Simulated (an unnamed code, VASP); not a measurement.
# RbCo2Se2: VASP beside the unnamed code, part 2 of 2

Aim: how closely do two programs agree when they are given the same cell, functional and k mesh?  The cell comes out of the VASP series on this material, whose earlier steps may have relaxed, scaled or displaced it; both programs get it as it stands.

VASP 6.6.1 and the unnamed code.

So far: The structure; VASP: relaxation of cell and atoms, PBEsol.

### 3. The unnamed code: relaxation of cell and atoms, PBEsol

Level of this step: the unnamed code beside VASP: Kohn-Sham DFT, plane waves, PBEsol (unnamed code).

The unnamed code runs on its default PAW (the set named soft_2) files.

The same cell, functional, mesh and smearing now go to the unnamed code, which takes its cutoff from its data sets.

Input file input.yaml:

```yaml
crystal:
  lattice:
    - [-1.9101273916, 1.9101273916, 6.7974383588]
    - [1.9101273916, -1.9101273916, 6.7974383588]
    - [1.9101273916, 1.9101273916, -6.7974383588]
  atoms:
    - { symbol: Rb, position: [0.0, 0.0, 0.0] }
    - { symbol: Se, position: [0.6540741068, 0.6540741068, 0.0] }
    - { symbol: Se, position: [0.3459258932, 0.3459258932, 0.0] }
    - { symbol: Co, position: [0.25, 0.75, 0.5], spin: 2.0 }
    - { symbol: Co, position: [0.75, 0.25, 0.5], spin: 2.0 }
hamiltonian:
  xc: pbesol
  pseudopotentials: { kind: paw }
magnetization:
  spin_polarized: true
kpoints:
  mp_grid: { grid: [10, 10, 10] }
scf:
  occupations: { method: methfessel_paxton, width: 0.15 }
relax:
  f_tol: 0.01
  max_steps: 60
  cell: { stress_tol: 0.05 }
output:
  forces: true
  stress: true
```

The run is started by

```sh
dft run input.yaml --threads 4 --pin off --max-ram 9216MiB --backend cpu --events-out ev --progress --plain --runs-dir out
```

Numbers of over 12 decimals in the logs are rounded to 6 here.

The program printed:

```text
basis.fft_grid_basis auto: the FFT boxes are laid along the combinations [[1, 0, 1], [0, 1, 1], [0, 0, 1]] of the cell's own vectors, 3.820, 3.820 and 7.315 Å long. The dense box has 27×27×50 points. Along the cell's own vectors, as sized, it would have 50×50×50, 3.43 times as many. Of the 16 symmetry operations that the crystal satisfies within crystal.symmetry.tolerance (time reversal apart; of a slab, those that k [...]
Engine: dft, x86_64-unknown-linux-gnu
Pseudopotentials: kind: paw
Pseudopotential: Rb, paw, valence charge 9, recommended cutoff 420 eV (normal), Rb.paw
Pseudopotential: Se, paw, valence charge 16, recommended cutoff 420 eV (normal), Se.paw
Pseudopotential: Co, paw, valence charge 17, recommended cutoff 420 eV (normal), Co.paw
Functional definition: PBEsol
  exchange = pbesol_x
  correlation = pbesol_c
Crystal: 5 atoms, lattice volume = 99.204 Å³
Basis set: ecut = 420 eV, 1923 PW (Γ), FFT grids on a1+a3, a2+a3, a3, exchange–correlation on 54×54×100 points (8 copies of the dense FFT grid, shifted against one another)
Bands: 48, of which v1, the nominal top of the filled ones, is band 38 counted from 1 (37 counted from 0)
Symmetry: 16 space group operations
Space group: I4/mmm (ITA 139), of the structure as read, at distance tolerance 4.6e-5 Å
Magnetic group: BNS 139.531 (UNI 1191), of the structure as read, at distance tolerance 4.6e-5 Å
k-points: 102 of 1000
Non-local potential: Rb, projectors of the file, l = 0: 3, l = 1: 2, l = 2: 2
Non-local potential: Se, projectors of the file, l = 0: 2, l = 1: 2, l = 2: 3, l = 3: 1
Non-local potential: Co, projectors of the file, l = 0: 3, l = 1: 2, l = 2: 3, l = 3: 1
PAW form: soft (Blöchl's): semilocal exchange-correlation on the pseudo side does not see the compensation charge
PAW frozen core: Rb, regenerated for the run's functional, and the local potential with it (the file was generated under x = pbe(κ = 0.804, μ = 0.219515), c = pbe(β = 0.066725))
PAW frozen core: Se, regenerated for the run's functional, and the local potential with it (the file was generated under x = pbe(κ = 0.804, μ = 0.219515), c = pbe(β = 0.066725))
PAW frozen core: Co, regenerated for the run's functional, and the local potential with it (the file was generated under x = pbe(κ = 0.804, μ = 0.219515), c = pbe(β = 0.066725))
PAW one-centre angular grid: Rb, 110 points (default); XC on 64 Gauss nodes
PAW one-centre angular grid: Se, 590 points (default); XC on 64 Gauss nodes
PAW one-centre angular grid: Co, 590 points (default); XC on 64 Gauss nodes
Initial density: superposition of atomic densities (chi_scale 0.1, normalization cell, long waves kept (reshape's long-wave potential 0.05 eV rms))
Starting moments: Σ|m| = 4 μB on 2 of 5 sites
Initial wavefunctions: pseudopotential atomic-orbital guess
Functional: x = pbesol(κ = 0.804, μ = 0.123457), c = pbesol(β = 0.046)
SCF iter   1: F=—  HF=-24250.611853 eV  |F-HF|=—  |Δ(HF+E_count)|=         —  Δρ=3.97e-2 (↑3.41e-2 ↓3.97e-2)  dr2=5.85e0  dr2_m=4.67e-2  M=3.695 μB ∫|m|=3.760 μB  β_m=0.30  ethr=3.10e-3  ⟨swp⟩=7.2  Hψ=37995  notcnv=0
Mixer restart at iter 1: flushing history
preconditioner: auto → Kerker (q_TF=auto, 2.604 Å⁻¹)  [metal: Δε(μ)=0.007 eV  Ē_g=9.686 eV  σ=0.150 eV  W_gap=0.03  n_scr=32 (ndim 8)  ℏωp=22.7 eV  f_vac=0.012  D(μ)=4.27/eV (n_scr^D=34)]
spin=Collinear: Kerker preconditioning applied to the charge; magnetization (m = ρ↑ − ρ↓) channel mixes plain (no charge-response kernel on spin).
SCF iter   2: F=—  HF=-24252.353971 eV  |F-HF|=—  |Δ(HF+E_count)|=    1.74e0  Δρ=2.62e-2 (↑1.71e-2 ↓2.62e-2)  dr2=2.59e0  dr2_m=6.66e-2  M=3.573 μB ∫|m|=3.651 μB  β_m=0.48  ethr=3.10e-3  ⟨swp⟩=2.5  Hψ=15215  notcnv=0  defer=634
SCF iter   3: F=—  HF=-24253.482358 eV  |F-HF|=—  |Δ(HF+E_count)|=    1.13e0  Δρ=2.61e-2 (↑9.41e-3 ↓2.61e-2)  dr2=1.09e0  dr2_m=1.88e-1  M=3.187 μB ∫|m|=3.284 μB  β_m=0.49  ethr=3.10e-3  ⟨swp⟩=2.7  Hψ=14375  notcnv=0  defer=627
SCF iter   4: F=—  HF=-24253.738134 eV  |F-HF|=—  |Δ(HF+E_count)|=   2.56e-1  Δρ=2.11e-2 (↑2.11e-2 ↓1.09e-2)  dr2=1.16e-1  dr2_m=2.06e-1  M=2.731 μB ∫|m|=2.850 μB  β_m=0.80  ethr=1.45e-3  ⟨swp⟩=3.0  Hψ=16352  notcnv=0  defer=673
SCF iter   5: F=—  HF=-24253.920501 eV  |F-HF|=—  |Δ(HF+E_count)|=         —  Δρ=1.92e-2 (↑1.92e-2 ↓1.50e-2)  dr2=2.04e-2  dr2_m=2.63e-1  M=1.967 μB ∫|m|=2.065 μB  β_m=0.82  ethr=1.55e-4  ⟨swp⟩=2.0  Hψ=19854  notcnv=0  defer=680
Mixer restart at iter 5: flushing history
SCF iter   6: F=—  HF=-24253.888528 eV  |F-HF|=—  |Δ(HF+E_count)|=   3.20e-2  Δρ=1.27e-2 (↑3.40e-3 ↓1.27e-2)  dr2=6.69e-2  dr2_m=5.61e-2  M=1.847 μB ∫|m|=1.926 μB  β_m=0.91  ethr=2.72e-5  ⟨swp⟩=3.0  Hψ=20846  notcnv=0  defer=681
SCF iter   7: F=—  HF=-24253.904555 eV  |F-HF|=—  |Δ(HF+E_count)|=   1.60e-2  Δρ=1.17e-2 (↑1.17e-2 ↓4.54e-3)  dr2=1.35e-1  dr2_m=1.28e-2  M=1.773 μB ∫|m|=1.846 μB  β_m=0.80  ethr=2.72e-5  ⟨swp⟩=2.8  Hψ=21531  notcnv=0  defer=573
SCF iter   8: F=—  HF=-24253.876283 eV  |F-HF|=—  |Δ(HF+E_count)|=   2.83e-2  Δρ=2.88e-3 (↑2.88e-3 ↓2.70e-3)  dr2=1.88e-2  dr2_m=1.51e-5  M=1.766 μB ∫|m|=1.830 μB  β_m=0.62  ethr=2.72e-5  ⟨swp⟩=2.2  Hψ=19845  notcnv=0  defer=575
[...]
SCF iter  13: F=—  HF=-24253.846144 eV  |F-HF|=—  |Δ(HF+E_count)|=   3.07e-4  S|Δr|=    0.00e0  Δρ=1.23e-3 (↑1.23e-3 ↓6.98e-4)  dr2=2.51e-3  dr2_m=6.87e-5  M=1.796 μB ∫|m|=1.858 μB  β_m=0.26  ethr=2.12e-7  ⟨swp⟩=2.1  Hψ=17054  notcnv=0  defer=572  recentre
SCF iter  14: F=—  HF=-24253.845821 eV  |F-HF|=—  |Δ(HF+E_count)|=   3.22e-4  S|Δr|=    0.00e0  Δρ=4.16e-4 (↑2.10e-4 ↓4.16e-4)  dr2=3.01e-5  dr2_m=8.78e-5  M=1.796 μB ∫|m|=1.859 μB  β_m=0.54  ethr=2.12e-7  ⟨swp⟩=2.0  Hψ=17022  notcnv=0  defer=572
SCF iter  15: F=—  HF=-24253.845839 eV  |F-HF|=—  |Δ(HF+E_count)|=   1.79e-5  S|Δr|=    0.00e0  Δρ=3.94e-5 (↑2.25e-5 ↓3.94e-5)  dr2=9.83e-7  dr2_m=7.64e-7  M=1.811 μB ∫|m|=1.874 μB  β_m=0.68  ethr=4.01e-8  ⟨swp⟩=2.0  Hψ=13969  notcnv=0  defer=572
SCF iter  16: F=—  HF=-24253.845840 eV  |F-HF|=—  |Δ(HF+E_count)|=   4.85e-7  S|Δr|=    0.00e0  Δρ=2.00e-5 (↑2.00e-5 ↓1.72e-5)  dr2=7.99e-7  dr2_m=3.56e-8  M=1.812 μB ∫|m|=1.875 μB  β_m=0.84  ethr=1.31e-9  ⟨swp⟩=2.0  Hψ=14990  notcnv=0  defer=572
SCF iter  17: F=—  HF=-24253.845840 eV  |F-HF|=—  |Δ(HF+E_count)|=   5.37e-8  S|Δr|=    0.00e0  Δρ=1.28e-5 (↑1.26e-5 ↓1.28e-5)  dr2=4.28e-7  dr2_m=6.77e-9  M=1.812 μB ∫|m|=1.875 μB  β_m=0.78  ethr=1.06e-9  ⟨swp⟩=1.0  Hψ=9213  notcnv=0  defer=572
SCF iter  18: F=-24253.845840 eV  HF=-24253.845840 eV  |F-HF|=6.86e-9  |Δ(HF+E_count)|=   5.29e-8  S|Δr|=    0.00e0  Δρ=1.29e-6 (↑9.59e-7 ↓1.29e-6)  dr2=9.55e-9  dr2_m=2.28e-10  M=1.812 μB ∫|m|=1.875 μB  ethr=1.33e-10  ⟨swp⟩=3.0  Hψ=34360  notcnv=0
SCF 1 converged in 18 iterations: F = -24253.845840 eV  dr2 = 9.55e-9
  greatest PAW one-centre occupation: 1.002 electrons in one spin orbital (limit 2), on the Co atom at site 4 (counted from 0), in its partial waves of l = 1
relax step   1: F+E_penalty+E_count = -24253.84583962 eV  Δ(F+E_penalty+E_count) = +0.000e0 eV  max|allowed force component| = 3.845e-2 eV/Å  Δτ_max = 0.0000 Å  P = -0.196 GPa  Ω = 99.204 Å³  (18 SCF iters, dr2 threshold 1.00e-7 eV, accepted)
[...]
relax step   2: F+E_penalty+E_count = -24253.84600500 eV  Δ(F+E_penalty+E_count) = -1.654e-4 eV  max|allowed force component| = 1.577e-2 eV/Å  Δτ_max = 0.0008 Å  P = -0.086 GPa  Ω = 99.100 Å³  energy of the carried Pulay correction = +2.950e-5 eV  (6 SCF iters, dr2 threshold 1.01e-7 eV, accepted)
[...]
relax step   3: F+E_penalty+E_count = -24253.84606210 eV  Δ(F+E_penalty+E_count) = -5.709e-5 eV  max|allowed force component| = 1.133e-4 eV/Å  Δτ_max = 0.0004 Å  P = +0.000 GPa  Ω = 99.008 Å³  energy of the carried Pulay correction = +5.569e-5 eV  (6 SCF iters, dr2 threshold 1.96e-8 eV, accepted)
[...]
relax step   4: F+E_penalty+E_count = -24253.84599905 eV  Δ(F+E_penalty+E_count) = +6.305e-5 eV  max|allowed force component| = 1.515e-4 eV/Å  Δτ_max = 0.0000 Å  P = -0.000 GPa  Ω = 99.008 Å³  stress off target by 1.58e-4 GPa  SCF on the basis re-selected at this cell (its energy is not comparable with the rows above)  (7 SCF iters)
basis re-selected at this cell: Δ(F+E_penalty+E_count) = +6.305e-5 eV, ΔP = -0.001 GPa vs the last step (what re-selecting the basis moved, of the pressure what is left beyond the Pulay correction that the steps carried, after the strain that the cell walked since its last selection, with what the two solves' SCF thresholds leave and, on support functions, any second-order correction that the steps lacked; it is no m [...]
SCF converged after 7 iterations
Stability not checked: this state was not tested for a lower state beside it, because cold or Methfessel-Paxton smearing, or corrected tetrahedra, fill the levels in a way that the test cannot read (fill_not_monotonic; see scf.lower_state_search)
Magnetization: 1.7998 μB (38.3999 up, 36.6001 down)
Absolute magnetization: 1.8580 μB (∫|ρ↑−ρ↓|, with the PAW one-centre terms)
Spin contamination: 0.0170 ħ² per cell (⟨S²⟩ above its minimum at these occupations)
Per-site moments (μB) at R_I (Å): [(0.016860, 1.409402), (0.033829, 0.953144), (0.033829, 0.953144), (0.791055, 0.953144), (0.791055, 0.953144)]
Free energy (F): -24253.845999 eV
Harris-Foulkes:  -24253.845999 eV  (|F-HF|=7.28e-12)
Internal energy: -24253.845993 eV  (E = F + TS)
E sigma→0 (E₀):  -24253.845998 eV
Entropy (-TS):   -0.000006 eV (-0.001 meV/atom)
Fermi energy:    11.343461 eV
--- Per-component energies (eV) ---
  E_band       = -1460.565867
  E_kinetic    = 1343.050830
  E_local      = -16409.815988  (includes V_loc(G=0)·N_el)
  E_nonlocal   = -82.210550
  E_hartree    = 7513.103291
  E_xc         = -652.294705
  E_vxc        = -742.892559  (∫ρ·V_xc dr)
  E_paw        = -9280.719226  (= ΣΔE_a)
  E_vpaw       = -594.902403  (= ΣTr[D̂ρ^β])
  E_aug_tail   = -0.001104  (compensation charges beyond the density's cutoff)
  E_ewald      = -6687.475951
  E_core_change = 2.517410  (= ΣΔE_core)
  E_smearing   = -0.000006  (= −TS)
  E_closure    = -0.000000  (closes the sum)
  Σ components = -24253.845999   (vs F -24253.845999, Δ=0.00e0)
--- Forces (eV/Å), atoms counted from 1 ---
  atom   1  Rb    -0.00000000    -0.00000000     0.00000000
  atom   2  Se     0.00000000     0.00000000    -0.00015148
  atom   3  Se    -0.00000000     0.00000000     0.00015148
  atom   4  Co     0.00000000     0.00000000    -0.00000000
  atom   5  Co    -0.00000000     0.00000000     0.00000000
  max |Σ_I F_I| component: 4.34e-19 eV/Å
--- Stress (GPa, compression-positive) ---
       -0.000106      -0.000000      -0.000000
       -0.000000      -0.000106       0.000000
       -0.000000       0.000000      -0.000158
  P = ⅓ Tr σ = -0.0001 GPa (-0.001 kbar)
--- Relaxed structure (3 steps of the walk, 3 accepted, 1 SCFs on fresh bases) ---
  F+E_penalty+E_count = -24253.84599905 eV   max|allowed force component| = 1.515e-4 eV/Å   (the final SCF, on the basis selected at the relaxed cell)
  cell:  # Å, volume = 99.0085 Å³
    - [-1.909037, 1.909037, 6.791782]
    - [1.909037, -1.909037, 6.791782]
    - [1.909037, 1.909037, -6.791782]
  atoms:
    - { symbol: Rb, position: [0, 0, 0] }
    - { symbol: Se, position: [0.654163, 0.654163, 0] }
    - { symbol: Se, position: [0.345837, 0.345837, 0] }
    - { symbol: Co, position: [0.250000, 0.75, 0.500000] }
    - { symbol: Co, position: [0.75, 0.250000, 0.500000] }
```

The job ended after 45 s (4 threads of Intel Xeon at 2.60GHz (Ice Lake), shared host; peak memory 1 GiB; 2.8 min of CPU time).

### 4. Side by side

Known differences besides the PAW data sets themselves: both relaxations stop at a tolerance, which leaves soft axes loose, and VASP keeps its plane-wave basis; the data sets hold 75 valence electrons in the unnamed code (default PAW (the set named soft_2) files) and 39 in VASP; the cutoff is 420 eV in the unnamed code and 450 eV in VASP; the unnamed code makes its cores anew for this functional, VASP keeps those of its PBE data sets; VASP leaves aspherical gradient terms in its spheres out (LASPH is not set), the unnamed code keeps them; the unnamed code adds a Pulay correction to the stress that steers its cell, VASP none; site moments are counted in spheres of each program's own size. Total energies have different zeros and are not compared.

Compared:

| quantity | unnamed code | VASP | difference |
| --- | --- | --- | --- |
| volume (Å³) | 99.01 | 99.20 | -0.20 % |
| edge a after relaxation, in the typed setting (Å) | 7.309 | 7.314 | -0.08 % |
| total moment (μB) | 1.80 | 1.82 | -0.02 |
| moment on Co4 (μB) | 0.79 | 0.80 | -0.01 |
| moment on Co5 (μB) | 0.79 | 0.80 | -0.01 |

The walks stopped with 0.00 GPa left in the unnamed code and 0.00 GPa in VASP; each walk ends within a tolerance, so the volume difference is uncertain by about these residues over the bulk modulus, most in soft cells.

### 5. What came out

```yaml
difference_in_volume_relaxation_of_cell_and_atoms_pbesol: -0.20 %
```

**Reading.** The difference in volume is -0.20 % (relaxation of cell and atoms, PBEsol), within the 1.2 % picked in this series as the mark of a large difference, as far as the stopping tolerances let one tell. Differences of this kind measure data sets and numerical settings, not the functional's error against experiment.

[Lines on the potential files, build, host, timing and source positions are cut from VASP's logs without a mark.]

[Logs are printed without paths, hosts, clocks, repeated set-up lines and the standing remarks that a program may print on its own settings, such as how far it seeks lower states.]

[Hosts, paths, dates, database ids (printed as entryN), source tags and the programs' standing remarks are cut or masked in the printed files.]
